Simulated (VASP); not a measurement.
# SbAs in VASP: single point with PBE+D3(BJ)

Aim: the single point of SbAs with PBE+D3(BJ).

Program: VASP 6.6.1. These are calculated values, not measurements. Logs are shortened: lines on timing, memory, paths and dates and some standing lists are left out, and cuts for length are marked.

**1. The cell of the first run**

The cell holds a slab with vacuum, 4 atoms: a = 3.824 Å, b = 3.824 Å, c = 20.539 Å, α = 90.00°, β = 90.00°, γ = 120.00°.

**2. Single point, PBE+D3(BJ) (layers slid over each other, then relaxed in part)**

The input, INCAR:

```
  PREC = Accurate
  ENCUT = 400
  EDIFF = 1E-6
  ISMEAR = 0
  SIGMA = 0.05
  LREAL = F
  LASPH = T
  NELM = 120
  ALGO = Normal
  ISIF = 2
  LWAVE = F
  LCHARG = F
  LDIPOL = T
  IDIPOL = 3
  DIPOL = 0.5 0.5 0.378
  GGA = PE
  IVDW = 12
  NBANDS = 18
  GGA_COMPAT = F
  NELMDL = -8
```

The input, KPOINTS:

```
regular mesh
0
Gamma
  9 9 1
```

The input, POSCAR:

```
SbAs
1.0
    3.8235948151      0.0000000000      0.0000000000
   -1.9117974075      3.3113302437      0.0000000000
    0.0000000000      0.0000000000     20.5390142210
Sb As
2 2
Direct
    0.3333333333      0.6666666667      0.2190952278
    1.0000000000      0.5000000000      0.4626834675
    0.6666666667      0.3333333334      0.2931122384
    0.6666666667      0.8333333334      0.5366565884
```

Potentials or basis: VASP PAW PBE potentials, release 64 (Sb, As).

On the command line:

```sh
$ cat potpaw_PBE.64/Sb/POTCAR potpaw_PBE.64/As/POTCAR > POTCAR
$ mpirun -np 1 vasp_std > vasp.out
```

OUTCAR:

```text
PREC = Accurate
   ENCUT = 400
   EDIFF = 1E-6
   ISMEAR = 0
   LREAL = F
   LASPH = T
   NELM = 120
   ISIF = 2
   GGA = PE
   IVDW = 12
   NELMDL = -8
 IVDW          = 12

 ion  position               nearest neighbor table
   1  0.333  0.667  0.219-   3 2.68   3 2.68   3 2.68
   2  0.000  0.500  0.463-   4 2.68   4 2.68   4 2.68
   3  0.667  0.333  0.293-   1 2.68   1 2.68   1 2.68
   4  0.667  0.833  0.537-   2 2.68   2 2.68   2 2.68

  LATTYP: Found a hexagonal cell.
 ALAT       =     3.8235948151
 C/A-ratio  =     5.3716502962

  Lattice vectors:

 A1 = (   3.8235948151,   0.0000000000,   0.0000000000)
 A2 = (  -1.9117974075,   3.3113302437,   0.0000000000)
 A3 = (   0.0000000000,   0.0000000000,  20.5390142210)

Analysis of symmetry for initial positions (statically):
=====================================================================
 Subroutine PRICEL returns:
 Original cell was already a primitive cell.

 Routine SETGRP: Setting up the symmetry group for a
 hexagonal supercell.

 Subroutine GETGRP returns: Found  2 space group operations
 (whereof  2 operations were pure point group operations)
 out of a pool of 24 trial point group operations.

The static configuration has the point symmetry C_1h.

Analysis of symmetry for dynamics (positions and initial velocities):
=====================================================================
 Subroutine PRICEL returns:
 Original cell was already a primitive cell.

 Routine SETGRP: Setting up the symmetry group for a
 hexagonal supercell.

 Subroutine GETGRP returns: Found  2 space group operations
 (whereof  2 operations were pure point group operations)
 out of a pool of 24 trial point group operations.

The dynamic configuration has the point symmetry C_1h.

 Subroutine INISYM returns: Found  2 space group operations
 (whereof  2 operations are pure point group operations),
 and found     1 'primitive' translations

----------------------------------------------------------------------------------------

                                     Primitive cell

  volume of cell :     260.0483

  direct lattice vectors                    reciprocal lattice vectors
     3.823594815  0.000000000  0.000000000     0.261533988  0.150996718  0.000000000
    -1.911797407  3.311330244  0.000000000     0.000000000  0.301993437  0.000000000
     0.000000000  0.000000000 20.539014221     0.000000000  0.000000000  0.048687828

  length of vectors
     3.823594815  3.823594815 20.539014221     0.301993437  0.301993437  0.048687828

  position of ions in fractional coordinates (direct lattice)
     0.333333333  0.666666667  0.219095228
     1.000000000  0.500000000  0.462683467
     0.666666667  0.333333333  0.293112238
     0.666666667  0.833333333  0.536656588

  ion indices of the primitive-cell ions
   primitive index   ion index
                 1           1
                 2           2
                 3           3
                 4           4

----------------------------------------------------------------------------------------

 KPOINTS: regular mesh

Automatic generation of k-mesh.
 Grid dimensions read from file:
 generate k-points for:    9    9    1

 Generating k-lattice:

  Cartesian coordinates                     Fractional coordinates (reciprocal lattice)
     0.029059332  0.016777413  0.000000000     0.111111111 -0.000000000  0.000000000
     0.000000000  0.033554826  0.000000000     0.000000000  0.111111111  0.000000000
     0.000000000  0.000000000  0.048687828     0.000000000  0.000000000  1.000000000

  Length of vectors
     0.033554826  0.033554826  0.048687828

  Shift w.r.t. Gamma in fractional coordinates (k-lattice)
     0.000000000  0.000000000  0.000000000

 Subroutine IBZKPT returns following result:
 ===========================================

 Found     25 irreducible k-points:

 Following reciprocal coordinates:
            Coordinates               Weight
  0.000000  0.000000  0.000000      1.000000
  0.111111 -0.000000  0.000000      2.000000
  0.000000  0.111111  0.000000      4.000000
  0.222222  0.000000  0.000000      2.000000
  0.000000  0.222222  0.000000      4.000000
  0.333333  0.000000  0.000000      2.000000
[... 16 lines left out ...]
 -0.222222 -0.444444  0.000000      4.000000
  0.444444  0.333333  0.000000      4.000000
   k-points           NKPTS =     25   k-points in BZ     NKDIM =     25   number of bands    NBANDS=     18
   number of dos      NEDOS =    301   number of ions     NIONS =      4
   total plane-waves  NPLWV = 109760
   dimension x,y,z NGX =    28 NGY =   28 NGZ =  140
   dimension x,y,z NGXF=    56 NGYF=   56 NGZF=  280
   ions per type =               2   2
   NGX,Y,Z   is equivalent  to a cutoff of  12.17, 12.17, 11.33 a.u.
   NGXF,Y,Z  is equivalent  to a cutoff of  24.35, 24.35, 22.66 a.u.
 SYSTEM =  unknown system
   PREC   = accura    normal or accurate (medium, high low for compatibility)
   ISTART =      0    job   : 0-new  1-cont  2-samecut
   ICHARG =      2    charge: 1-file 2-atom 10-const
   ISPIN  =      1    spin polarized calculation?
   LNONCOLLINEAR =      F non collinear calculations
   LSORBIT =      F    spin-orbit coupling
   LASPH  =      T    aspherical Exc in radial PAW
   ENCUT  =  400.0 eV  29.40 Ry    5.42 a.u.   6.24  6.24 33.49*2*pi/ulx,y,z
   NELM   =    120;   NELMIN=  2; NELMDL= -8     # of ELM steps
   EDIFF  = 0.1E-05   stopping-criterion for ELM
   LREAL  =      F    real-space projection
   EDIFFG = 0.1E-04   stopping-criterion for IOM
   NSW    =      0    number of steps for IOM
   IBRION =     -1    ionic relax: 0-MD 1-quasi-New 2-CG
   NFREE  =      0    steps in history (QN), initial steepest desc. (CG)
   ISIF   =      2    stress and relaxation
   ISYM   =      2    0-nonsym 1-usesym 2-fastsym
   POTIM  = 0.5000    time-step for ionic-motion
   TEBEG  =    0.0;   TEEND  =   0.0 temperature during run
   PSTRESS=    0.0 pullay stress
   NELECT =      20.0000    total number of electrons
   NUPDOWN=      -1.0000    fix difference up-down
   EMIN   =  10.00;   EMAX   =-10.00  energy-range for DOS
   EFERMI =   0.00;   METHOD = LEGACY
   ISMEAR =     0;   SIGMA  =   0.05  broadening in eV -4-tet -1-fermi 0-gaus
   EFERMI_NEDOS =   21; number of points for ismear=-14 and -15
   IALGO  =     38    algorithm
   IMIX   =      4    mixing-type and parameters
     AMIX     =   0.40;   BMIX     =  1.00
     AMIX_MAG =   1.60;   BMIX_MAG =  1.00
  volume/ion in A,a.u.               =      65.01       438.72
  Fermi-wavevector in a.u.,A,eV,Ry     =   0.696199  1.315626  6.594653  0.484693
  Thomas-Fermi vector in A             =   1.779183
   LORBIT       =      0    0 simple, 1 ext, 2 COOP (PROOUT), +10 PAW based schemes
   GGA     = PE    functional components
   LHFCALC =     F    Hartree Fock is set to
   AEXX    =    0.0000 exact exchange contribution
   IVDW    =    12    specifies the selected vdW correction
   LEPSILON=     F    determine dielectric tensor
   LRPA    =     F    only Hartree local field effects (RPA)
 non-spin polarized calculation
 Gauss-broadening in eV      SIGMA  =   0.05
  energy-cutoff  :      400.00
  volume of cell :      260.05
 maximum number of plane-waves:      4734
 NGX is ok and might be reduce to    28
   NGX = 13   NGY = 13   NGZ = 67

 dipolmoment           0.000000      0.000000     -0.000001 electrons x Angstroem

 number of electron      20.0000000 magnetization

 dipolmoment           0.000000      0.000000      0.037410 electrons x Angstroem

 Free energy of the ion-electron system (eV)
  ---------------------------------------------------
  ext. energy  EPLUGINS =         0.00000000
  ---------------------------------------------------
  free energy    TOTEN  =       -17.38129246 eV

  energy without entropy =      -17.38129246  energy(sigma->0) =      -17.38129246

 E-fermi :  -0.3617     XC(G=0):  -4.7009

 val. band max:       -0.5745655273   @ k =  -0.1111   0.2222   0.0000
 cond. band min:       0.2842292847   @ k =   0.3333   0.0000   0.0000
 fundamental gap:      0.8587948120
 Fermi energy:        -0.3616848504

 k-point     1 :       0.0000    0.0000    0.0000
  band No.  band energies     occupation
      1     -13.4327      2.00000
      2     -13.2092      2.00000
      3      -7.9473      2.00000
      4      -7.3213      2.00000
      5      -2.1654      2.00000
      6      -0.9242      2.00000
[... 10 lines left out ...]
     17       3.6077      0.00000
     18       4.2181      0.00000

 k-point     2 :       0.1111   -0.0000    0.0000
  band No.  band energies     occupation
      1     -13.2866      2.00000
      2     -13.0630      2.00000
      3      -7.9052      2.00000
      4      -7.3171      2.00000
      5      -2.2887      2.00000
      6      -2.0388      2.00000
[... 10 lines left out ...]
     17       3.8074      0.00000
     18       4.3925      0.00000

 k-point     3 :       0.0000    0.1111    0.0000
  band No.  band energies     occupation
      1     -13.2868      2.00000
      2     -13.0629      2.00000
      3      -7.9077      2.00000
      4      -7.3147      2.00000
      5      -2.2854      2.00000
      6      -2.0106      2.00000
[... 10 lines left out ...]
     17       3.8056      0.00000
     18       4.3923      0.00000

 k-point     4 :       0.2222    0.0000    0.0000
  band No.  band energies     occupation
      1     -12.8594      2.00000
      2     -12.6356      2.00000
      3      -7.8935      2.00000
      4      -7.4416      2.00000
      5      -3.6938      2.00000
      6      -3.3409      2.00000
[... 375 lines left out ...]
      4      -8.9350      2.00000
      5      -4.5798      2.00000
      6      -4.3712      2.00000
[... 10 lines left out ...]
     17       5.6361      0.00000
     18       6.1753      0.00000

 k-point    23 :      -0.2222   -0.4444    0.0000
  band No.  band energies     occupation
      1     -11.1817      2.00000
      2     -10.9496      2.00000
      3      -9.1395      2.00000
      4      -8.9494      2.00000
      5      -4.5826      2.00000
      6      -4.3539      2.00000
[... 10 lines left out ...]
     17       5.7131      0.00000
     18       6.0877      0.00000

 k-point    24 :       0.4444    0.3333    0.0000
  band No.  band energies     occupation
      1     -11.1806      2.00000
      2     -10.9502      2.00000
      3      -9.1451      2.00000
      4      -8.9435      2.00000
      5      -4.5796      2.00000
      6      -4.3551      2.00000
[... 10 lines left out ...]
     17       5.7539      0.00000
     18       6.0565      0.00000

 [... further k-points ...]

------------------------ aborting loop because EDIFF is reached ----------------------------------------

 vacuum level on the upper side and lower side of the slab       (xc-potential included)         0.116        -0.382

 Edisp (eV)   -1.14201

 E8    (eV) :    -0.5255

  FORCE on cell =-STRESS in cart. coord.  units (eV):
  Direction    XX          YY          ZZ          XY          YZ          ZX
  --------------------------------------------------------------------------------------
  -------------------------------------------------------------------------------------
  Total       0.28046     0.15354     0.21886     0.10992     0.23669     0.40995
  in kB       1.72794     0.94596     1.34843     0.67721     1.45824     2.52575
  external pressure =        1.34 kB  Pullay stress =        0.00 kB

 VOLUME and BASIS-vectors are now :
 -----------------------------------------------------------------------------
  energy-cutoff  :      400.00
  volume of cell :      260.05
      direct lattice vectors                 reciprocal lattice vectors
     3.823594815  0.000000000  0.000000000     0.261533988  0.150996718  0.000000000
    -1.911797407  3.311330244  0.000000000     0.000000000  0.301993437  0.000000000
     0.000000000  0.000000000 20.539014221     0.000000000  0.000000000  0.048687828

 POSITION                                       TOTAL-FORCE (eV/Angst)
 -----------------------------------------------------------------------------------
     -0.00000      2.20755      4.50000        -0.034297     -0.019801     -0.083631
     -0.95590      1.65567      9.50306         0.061770      0.035663     -0.085233
      1.91180      1.10378      6.02024        -0.056151     -0.032419      0.085748
      0.95590      2.75944     11.02240         0.028678      0.016557      0.083116
 -----------------------------------------------------------------------------------
    total drift:                                0.000297      0.000171     -0.000929

  FREE ENERGIE OF THE ION-ELECTRON SYSTEM (eV)
  ---------------------------------------------------
  free  energy   TOTEN  =       -18.5233066032 eV

  energy  without entropy=      -18.5233066032  energy(sigma->0) =      -18.52330660

 vacuum level on the upper side and lower side of the slab         4.445         3.934
```

Run time: 2.3 min. Hardware: 1 thread of Intel Xeon 8481C, shared host; peak memory 0.36 GiB.

Results:

```yaml
Free_energy: -18.5233 eV
Largest_force: 0.111 eV/Å
Band_gap_on_the_k_mesh: 0.86 eV (least direct gap 1.42 eV)
Dispersion_energy_per_atom: -0.286 eV
```

Forces in eV/Å, atoms in the order of the input:
```
Sb  -0.034 -0.020 -0.084
Sb   0.062  0.036 -0.085
As  -0.056 -0.032  0.086
As   0.029  0.017  0.083
```

Levels at points of the mesh, in eV from the valence-band top:
| k point | band 6 | band 7 | band 8 | band 9 | band 10 | band 11 | band 12 | band 13 | band 14 | band 15 |
| --- | --- | --- | --- | --- | --- | --- | --- | --- | --- | --- |
| (0.00, 0.00, 0.00) | -0.35 | -0.34 | -0.16 | -0.13 | -0.09 | 1.42 | 2.06 | 2.99 | 3.00 | 3.19 |

Caveat: the cell differs from its parent crystal (layers slid over each other, then relaxed in part); spin-orbit coupling is left out, which moves the levels of the heavy elements.
